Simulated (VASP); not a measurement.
# CaAu5 (F-43m) in VASP: notebook, part 2 of 2

VASP 6.6.1. The steps go on from the part before.

**4. Single point, r2SCAN**

This run uses another cell than the first one, of 19.92 Å³/atom.

File POSCAR:

```
CaAu5
1.0
    0.0000000000      3.9096988237      3.9096988237
    3.9096988237      0.0000000000      3.9096988237
    3.9096988237      3.9096988237      0.0000000000
Ca Au
1 5
Direct
    0.0000000000      0.0000000000      0.0000000000
    0.7500000000      0.7500000000      0.7500000000
    0.3753071074      0.8740786778      0.3753071074
    0.3753071074      0.3753071074      0.8740786778
    0.3753071074      0.3753071074      0.3753071074
    0.8740786778      0.3753071074      0.3753071074
```

File INCAR.step1:

```
SYSTEM = CaAu5
PREC = Accurate
ENCUT = 520
ISMEAR = 0
SIGMA = 0.1
LREAL = .FALSE.
LASPH = .TRUE.
NELM = 100
NBANDS = 42
GGA = PE
ALGO = Normal
EDIFF = 1E-4
LWAVE = .TRUE.
LCHARG = .FALSE.
```

File INCAR.step2:

```
SYSTEM = CaAu5
PREC = Accurate
ENCUT = 520
EDIFF = 1E-6
ISMEAR = 0
SIGMA = 0.1
LREAL = .FALSE.
LASPH = .TRUE.
NELM = 100
ALGO = Normal
ISIF = 2
LWAVE = .FALSE.
LCHARG = .FALSE.
METAGGA = R2SCAN
LMIXTAU = .TRUE.
NBANDS = 42
ISTART = 1
```

File KPOINTS:

```
Automatic mesh
0
G
  8 8 8
  0 0 0
```

Potentials or basis: VASP PAW PBE potentials, release 64 (Ca_sv, Au).

The run is started by

```bash
> cat potpaw_PBE.64/Ca_sv/POTCAR potpaw_PBE.64/Au/POTCAR > POTCAR
> cp INCAR.step1 INCAR
> mpirun -np 1 vasp_std > vasp.out
> cp INCAR.step2 INCAR
> mpirun -np 1 vasp_std > vasp.out
```

OUTCAR:

```text
SYSTEM = CaAu5
   PREC = Accurate
   ENCUT = 520
   EDIFF = 1E-6
   ISMEAR = 0
   LREAL = .FALSE.
   LASPH = .TRUE.
   NELM = 100
   ISIF = 2
   METAGGA = R2SCAN
   ISTART = 1

 ion  position               nearest neighbor table
   1  0.000  0.000  0.000-   4 3.24   3 3.24   6 3.24   5 3.24   5 3.24   5 3.24   4 3.24   3 3.24
                             6 3.24   3 3.24   4 3.24   6 3.24   2 3.39   2 3.39   2 3.39   2 3.39
   2  0.750  0.750  0.750-   3 3.24   4 3.24   4 3.24   6 3.24   3 3.24   6 3.24   5 3.24   5 3.24
                             5 3.24   3 3.24   4 3.24   6 3.24   1 3.39   1 3.39   1 3.39   1 3.39
   3  0.375  0.874  0.375-   4 2.76   5 2.76   6 2.76   4 2.77   5 2.77   6 2.77   2 3.24   2 3.24
                             2 3.24   1 3.24   1 3.24   1 3.24
   4  0.375  0.375  0.874-   3 2.76   5 2.76   6 2.76   5 2.77   3 2.77   6 2.77   2 3.24   2 3.24
                             2 3.24   1 3.24   1 3.24   1 3.24
   5  0.375  0.375  0.375-   3 2.76   4 2.76   6 2.76   4 2.77   3 2.77   6 2.77   2 3.24   2 3.24
                             2 3.24   1 3.24   1 3.24   1 3.24
   6  0.874  0.375  0.375-   3 2.76   4 2.76   5 2.76   5 2.77   4 2.77   3 2.77   2 3.24   2 3.24
                             2 3.24   1 3.24   1 3.24   1 3.24

  LATTYP: Found a face centered cubic cell.
 ALAT       =     7.8193976474
[... 198 lines left out ...]
  band No.  band energies     occupation
      1     -35.7310      2.00000
      2     -15.8689      2.00000
      3     -15.8689      2.00000
      4     -15.8688      2.00000
      5      -2.1738      2.00000
      6      -0.0226      2.00000
[... 1069 lines left out ...]
     41      13.1881      0.00000
     42      14.2440      0.00000

 [... further k-points ...]

------------------------ aborting loop because EDIFF is reached ----------------------------------------

  FORCE on cell =-STRESS in cart. coord.  units (eV):
  Direction    XX          YY          ZZ          XY          YZ          ZX
  --------------------------------------------------------------------------------------
  -------------------------------------------------------------------------------------
  Total       -0.6211218     -0.6211218     -0.6211218     -0.0000000      0.0000000      0.0000000
  in kB       -8.3258287     -8.3258287     -8.3258287     -0.0000000      0.0000000      0.0000000
  external PRESSURE =      -8.3258287 kB  Pullay stress =       0.0000000 kB

 VOLUME and BASIS-vectors are now :
 -----------------------------------------------------------------------------
  energy-cutoff  :      520.00
  volume of cell :      119.53
      direct lattice vectors                 reciprocal lattice vectors
     0.000000000  3.909698824  3.909698824    -0.127887089  0.127887089  0.127887089
     3.909698824  0.000000000  3.909698824     0.127887089 -0.127887089  0.127887089
     3.909698824  3.909698824  0.000000000     0.127887089  0.127887089 -0.127887089

 POSITION                                       TOTAL-FORCE (eV/Angst)
 -----------------------------------------------------------------------------------
      0.00000      0.00000      0.00000         0.000000      0.000000      0.000000
      5.86455      5.86455      5.86455         0.000000      0.000000      0.000000
      4.88472      2.93468      4.88472        -0.001337      0.001337     -0.001337
      4.88472      4.88472      2.93468        -0.001337     -0.001337      0.001337
      2.93468      2.93468      2.93468         0.001337      0.001337      0.001337
      2.93468      4.88472      4.88472         0.001337     -0.001337     -0.001337
 -----------------------------------------------------------------------------------
    total drift:                                0.000000      0.000000      0.000000

  FREE ENERGIE OF THE ION-ELECTRON SYSTEM (eV)
  ---------------------------------------------------
  free  energy   TOTEN  =      -262.6742120215 eV

  energy  without entropy=     -262.6640822631  energy(sigma->0) =     -262.66914714
```

Wall time 5.7 min (1 thread of AMD EPYC 9R45 (Zen 5), shared host); peak memory 0.32 GiB.

What came out:

- Free energy: -262.6742 eV
- Pressure: -0.8 GPa
- Band gap on the k mesh: zero (an odd number of electrons rules out a gap without spin polarisation)

Forces on the atoms (eV/Å):
```
Ca   0.000  0.000  0.000
Au   0.000  0.000  0.000
Au  -0.001  0.001 -0.001
Au  -0.001 -0.001  0.001
Au   0.001  0.001  0.001
Au   0.001 -0.001 -0.001
```

Caveat: the PAW data sets were made with another functional, which shifts forces and pressure a little; spin-orbit coupling is left out, which moves the levels of the heavy elements.

**5. Single point, r2SCAN**

This run uses another cell than the first one, of 14.22 Å³/atom.

File POSCAR:

```
CaAu5
1.0
    0.0000000000      3.4937564069      3.4937564069
    3.4937564069      0.0000000000      3.4937564069
    3.4937564069      3.4937564069      0.0000000000
Ca Au
1 5
Direct
    0.0000000000      0.0000000000      0.0000000000
    0.7500000000      0.7500000000      0.7500000000
    0.3751510591      0.8745468226      0.3751510591
    0.3751510591      0.3751510591      0.8745468226
    0.3751510591      0.3751510591      0.3751510591
    0.8745468226      0.3751510591      0.3751510591
```

File INCAR.step1:

```
SYSTEM = CaAu5
  ALGO = Normal
  EDIFF = 1E-4
  ENCUT = 520
  GGA = PE
  ISMEAR = 0
  LASPH = .True.
  LCHARG = .False.
  LREAL = .False.
  LWAVE = .True.
  NBANDS = 42
  NELM = 60
  PREC = Accurate
  SIGMA = 0.1
```

File INCAR.step2:

```
SYSTEM = CaAu5
  ALGO = Normal
  EDIFF = 1E-6
  ENCUT = 520
  ISIF = 2
  ISMEAR = 0
  ISTART = 1
  LASPH = .True.
  LCHARG = .False.
  LMIXTAU = .True.
  LREAL = .False.
  LWAVE = .False.
  METAGGA = R2SCAN
  NBANDS = 42
  NELM = 60
  PREC = Accurate
  SIGMA = 0.1
```

File KPOINTS:

```
k-points
0
Gamma
  10 10 10
  0 0 0
```

Potentials or basis: VASP PAW PBE potentials, release 64 (Ca_sv, Au).

The run is started by

```bash
> cat potpaw_PBE.64/Ca_sv/POTCAR potpaw_PBE.64/Au/POTCAR > POTCAR
> cp INCAR.step1 INCAR
> mpirun -np 1 vasp_std > vasp.out
> cp INCAR.step2 INCAR
> mpirun -np 1 vasp_std > vasp.out
```

OUTCAR:

```text
SYSTEM = CaAu5
   EDIFF = 1E-6
   ENCUT = 520
   ISIF = 2
   ISMEAR = 0
   ISTART = 1
   LASPH = .True.
   LREAL = .False.
   METAGGA = R2SCAN
   NELM = 60
   PREC = Accurate

 ion  position               nearest neighbor table
   1  0.000  0.000  0.000-   3 2.90   4 2.90   6 2.90   5 2.90   5 2.90   5 2.90   4 2.90   3 2.90
                             6 2.90   3 2.90   4 2.90   6 2.90   2 3.03   2 3.03   2 3.03   2 3.03
   2  0.750  0.750  0.750-   3 2.90   6 2.90   3 2.90   6 2.90   4 2.90   4 2.90   5 2.90   5 2.90
                             5 2.90   3 2.90   4 2.90   6 2.90   1 3.03   1 3.03   1 3.03   1 3.03
   3  0.375  0.875  0.375-   4 2.47   5 2.47   6 2.47   4 2.47   5 2.47   6 2.47   2 2.90   2 2.90
                             2 2.90   1 2.90   1 2.90   1 2.90
   4  0.375  0.375  0.875-   3 2.47   5 2.47   6 2.47   5 2.47   3 2.47   6 2.47   2 2.90   2 2.90
                             2 2.90   1 2.90   1 2.90   1 2.90
   5  0.375  0.375  0.375-   3 2.47   4 2.47   6 2.47   4 2.47   3 2.47   6 2.47   2 2.90   2 2.90
                             2 2.90   1 2.90   1 2.90   1 2.90
   6  0.875  0.375  0.375-   3 2.47   4 2.47   5 2.47   5 2.47   4 2.47   3 2.47   2 2.90   2 2.90
                             2 2.90   1 2.90   1 2.90   1 2.90

  LATTYP: Found a face centered cubic cell.
 ALAT       =     6.9875128138

  Lattice vectors:

 A1 = (   0.0000000000,   3.4937564069,   3.4937564069)
 A2 = (   3.4937564069,   0.0000000000,   3.4937564069)
 A3 = (   3.4937564069,   3.4937564069,   0.0000000000)

Analysis of symmetry for initial positions (statically):
=====================================================================
 Subroutine PRICEL returns:
 Original cell was already a primitive cell.

 Routine SETGRP: Setting up the symmetry group for a
 face centered cubic supercell.

 Subroutine GETGRP returns: Found 24 space group operations
 (whereof 24 operations were pure point group operations)
 out of a pool of 48 trial point group operations.

The static configuration has the point symmetry T_d .

Analysis of symmetry for dynamics (positions and initial velocities):
=====================================================================
 Subroutine PRICEL returns:
 Original cell was already a primitive cell.

 Routine SETGRP: Setting up the symmetry group for a
 face centered cubic supercell.

 Subroutine GETGRP returns: Found 24 space group operations
 (whereof 24 operations were pure point group operations)
 out of a pool of 48 trial point group operations.

The dynamic configuration has the point symmetry T_d .

 Subroutine INISYM returns: Found 24 space group operations
 (whereof 24 operations are pure point group operations),
 and found     1 'primitive' translations

----------------------------------------------------------------------------------------

                                     Primitive cell

  volume of cell :      85.2919

  direct lattice vectors                    reciprocal lattice vectors
     0.000000000  3.493756407  3.493756407    -0.143112439  0.143112439  0.143112439
     3.493756407  0.000000000  3.493756407     0.143112439 -0.143112439  0.143112439
     3.493756407  3.493756407  0.000000000     0.143112439  0.143112439 -0.143112439

  length of vectors
     4.940917694  4.940917694  4.940917694     0.247878015  0.247878015  0.247878015

[... 48 lines left out ...]
  0.300000  0.000000  0.000000      8.000000
  0.400000  0.000000  0.000000      8.000000
  0.500000  0.000000  0.000000      4.000000
[... 16 lines left out ...]
  0.300000  0.300000  0.000000      6.000000
  0.400000  0.300000  0.000000     24.000000
 [... further k-points ...]
   k-points           NKPTS =     47   k-points in BZ     NKDIM =     47   number of bands    NBANDS=     42
   number of dos      NEDOS =    301   number of ions     NIONS =      6
   total plane-waves  NPLWV =  64000
   dimension x,y,z NGX =    40 NGY =   40 NGZ =   40
   dimension x,y,z NGXF=    80 NGYF=   80 NGZF=   80
   ions per type =               1   5
   NGX,Y,Z   is equivalent  to a cutoff of  13.46, 13.46, 13.46 a.u.
   NGXF,Y,Z  is equivalent  to a cutoff of  26.92, 26.92, 26.92 a.u.
 SYSTEM =  CaAu5
   PREC   = accura    normal or accurate (medium, high low for compatibility)
   ISTART =      1    job   : 0-new  1-cont  2-samecut
   ICHARG =      0    charge: 1-file 2-atom 10-const
   ISPIN  =      1    spin polarized calculation?
   LNONCOLLINEAR =      F non collinear calculations
   LSORBIT =      F    spin-orbit coupling
   LASPH  =      T    aspherical Exc in radial PAW
   ENCUT  =  520.0 eV  38.22 Ry    6.18 a.u.   9.19  9.19  9.19*2*pi/ulx,y,z
   NELM   =     60;   NELMIN=  2; NELMDL=  0     # of ELM steps
   EDIFF  = 0.1E-05   stopping-criterion for ELM
   LREAL  =      F    real-space projection
   EDIFFG = 0.1E-04   stopping-criterion for IOM
   NSW    =      0    number of steps for IOM
   IBRION =     -1    ionic relax: 0-MD 1-quasi-New 2-CG
   NFREE  =      0    steps in history (QN), initial steepest desc. (CG)
   ISIF   =      2    stress and relaxation
   ISYM   =      2    0-nonsym 1-usesym 2-fastsym
   POTIM  = 0.5000    time-step for ionic-motion
   TEBEG  =    0.0;   TEEND  =   0.0 temperature during run
   PSTRESS=    0.0 pullay stress
   NELECT =      65.0000    total number of electrons
   NUPDOWN=      -1.0000    fix difference up-down
   EMIN   =  10.00;   EMAX   =-10.00  energy-range for DOS
   EFERMI =   0.00;   METHOD = LEGACY
   ISMEAR =     0;   SIGMA  =   0.10  broadening in eV -4-tet -1-fermi 0-gaus
   EFERMI_NEDOS =   21; number of points for ismear=-14 and -15
   IALGO  =     38    algorithm
   IMIX   =      4    mixing-type and parameters
     AMIX     =   0.40;   BMIX     =  1.00
     AMIX_MAG =   1.60;   BMIX_MAG =  1.00
  volume/ion in A,a.u.               =      14.22        95.93
  Fermi-wavevector in a.u.,A,eV,Ry     =   1.495352  2.825805 30.423668  2.236077
  Thomas-Fermi vector in A             =   2.607507
   LORBIT       =      0    0 simple, 1 ext, 2 COOP (PROOUT), +10 PAW based schemes
   METAGGA = R2SCAN    functional components
   LHFCALC =     F    Hartree Fock is set to
   AEXX    =    0.0000 exact exchange contribution
   IVDW    =     0    specifies the selected vdW correction
   LEPSILON=     F    determine dielectric tensor
   LRPA    =     F    only Hartree local field effects (RPA)
 non-spin polarized calculation
 Gauss-broadening in eV      SIGMA  =   0.10
  energy-cutoff  :      520.00
  volume of cell :       85.29
 maximum number of plane-waves:      2332
 NGX is ok and might be reduce to    40
   NGX = 19   NGY = 19   NGZ = 19

 number of electron      65.0000000 magnetization

 Free energy of the ion-electron system (eV)
  ---------------------------------------------------
  ext. energy  EPLUGINS =         0.00000000
  ---------------------------------------------------
  free energy    TOTEN  =      -255.91937836 eV

  energy without entropy =     -255.90737197  energy(sigma->0) =     -255.91337517

 E-fermi :  12.6910     XC(G=0): -14.5433

 val. band max:       12.6826932467   @ k =   0.5000   0.2000   0.1000
 cond. band min:      12.7297305585   @ k =   0.4000   0.3000   0.1000
 fundamental gap:      0.0470373118
 Fermi energy:        12.6910269236

 k-point     1 :       0.0000    0.0000    0.0000
  band No.  band energies     occupation
      1     -29.7426      2.00000
      2     -10.1042      2.00000
      3     -10.1042      2.00000
      4     -10.1042      2.00000
      5      -0.8589      2.00000
      6       1.8108      2.00000
[... 1069 lines left out ...]
     41      20.4038      0.00000
     42      21.1447      0.00000

 [... further k-points ...]

------------------------ aborting loop because EDIFF is reached ----------------------------------------

  FORCE on cell =-STRESS in cart. coord.  units (eV):
  Direction    XX          YY          ZZ          XY          YZ          ZX
  --------------------------------------------------------------------------------------
  -------------------------------------------------------------------------------------
  Total       48.7526236     48.7526236     48.7526236     -0.0000000     -0.0000000      0.0000000
  in kB      915.8001569    915.8001569    915.8001569     -0.0000000     -0.0000000      0.0000000
  external PRESSURE =     915.8001569 kB  Pullay stress =       0.0000000 kB

 VOLUME and BASIS-vectors are now :
 -----------------------------------------------------------------------------
  energy-cutoff  :      520.00
  volume of cell :       85.29
      direct lattice vectors                 reciprocal lattice vectors
     0.000000000  3.493756407  3.493756407    -0.143112439  0.143112439  0.143112439
     3.493756407  0.000000000  3.493756407     0.143112439 -0.143112439  0.143112439
     3.493756407  3.493756407  0.000000000     0.143112439  0.143112439 -0.143112439

 POSITION                                       TOTAL-FORCE (eV/Angst)
 -----------------------------------------------------------------------------------
      0.00000      0.00000      0.00000         0.000000      0.000000      0.000000
      5.24063      5.24063      5.24063         0.000000      0.000000      0.000000
      4.36614      2.62137      4.36614         0.001181     -0.001181      0.001181
      4.36614      4.36614      2.62137         0.001181      0.001181     -0.001181
      2.62137      2.62137      2.62137        -0.001181     -0.001181     -0.001181
      2.62137      4.36614      4.36614        -0.001181      0.001181      0.001181
 -----------------------------------------------------------------------------------
    total drift:                                0.000000      0.000000      0.000000

  FREE ENERGIE OF THE ION-ELECTRON SYSTEM (eV)
  ---------------------------------------------------
  free  energy   TOTEN  =      -255.9193783636 eV

  energy  without entropy=     -255.9073719685  energy(sigma->0) =     -255.91337517
```

It took 7.5 min on 1 thread of AMD EPYC 9R45 (Zen 5), shared host; peak memory 0.31 GiB.

What came out:

| Property | Result |
| --- | --- |
| Free energy | -255.9194 eV |
| Pressure | 91.6 GPa |
| Band gap on the k mesh | zero (an odd number of electrons rules out a gap without spin polarisation) |

Forces in eV/Å, atoms in the order of the input:
```
Ca   0.000  0.000  0.000
Au   0.000  0.000  0.000
Au   0.001 -0.001  0.001
Au   0.001  0.001 -0.001
Au  -0.001 -0.001 -0.001
Au  -0.001  0.001  0.001
```

Caveat: the cell stands under pressure; the PAW data sets were made with another functional, which shifts forces and pressure a little; spin-orbit coupling is left out, which moves the levels of the heavy elements.

**6. The runs side by side**

| cell | k mesh | gap on the mesh (eV) | pressure (GPa) |
| --- | --- | --- | --- |
| a = 5.495 Å, angles 60.0°, 6 atoms, atomic positions A | 8 × 8 × 8 | none | 1.3 |
| a = 5.511 Å, angles 60.0°, 6 atoms, atomic positions A | 8 × 8 × 8 | none | 0.3 |
| a = 5.529 Å, angles 60.0°, 6 atoms, atomic positions A | 8 × 8 × 8 | none | -0.8 |
| a = 4.941 Å, angles 60.0°, 6 atoms, atomic positions B | 10 × 10 × 10 | none | 91.6 |

Alike in all rows: task single point; level r2SCAN; potentials or basis VASP PAW PBE potentials, release 64 (Ca_sv, Au); no spin polarisation; cutoff (eV) 520; smearing gaussian 0.1 eV.

Caveats: the PAW data sets were made with another functional, which shifts forces and pressure a little; spin-orbit coupling is left out, which moves the levels of the heavy elements; the cell stands under pressure (at least some runs).

Total energies depend on the potentials used, so only differences within one code and one set of settings carry meaning.

The gap in the log of VASP goes by the Fermi energy; the results here count the filled bands.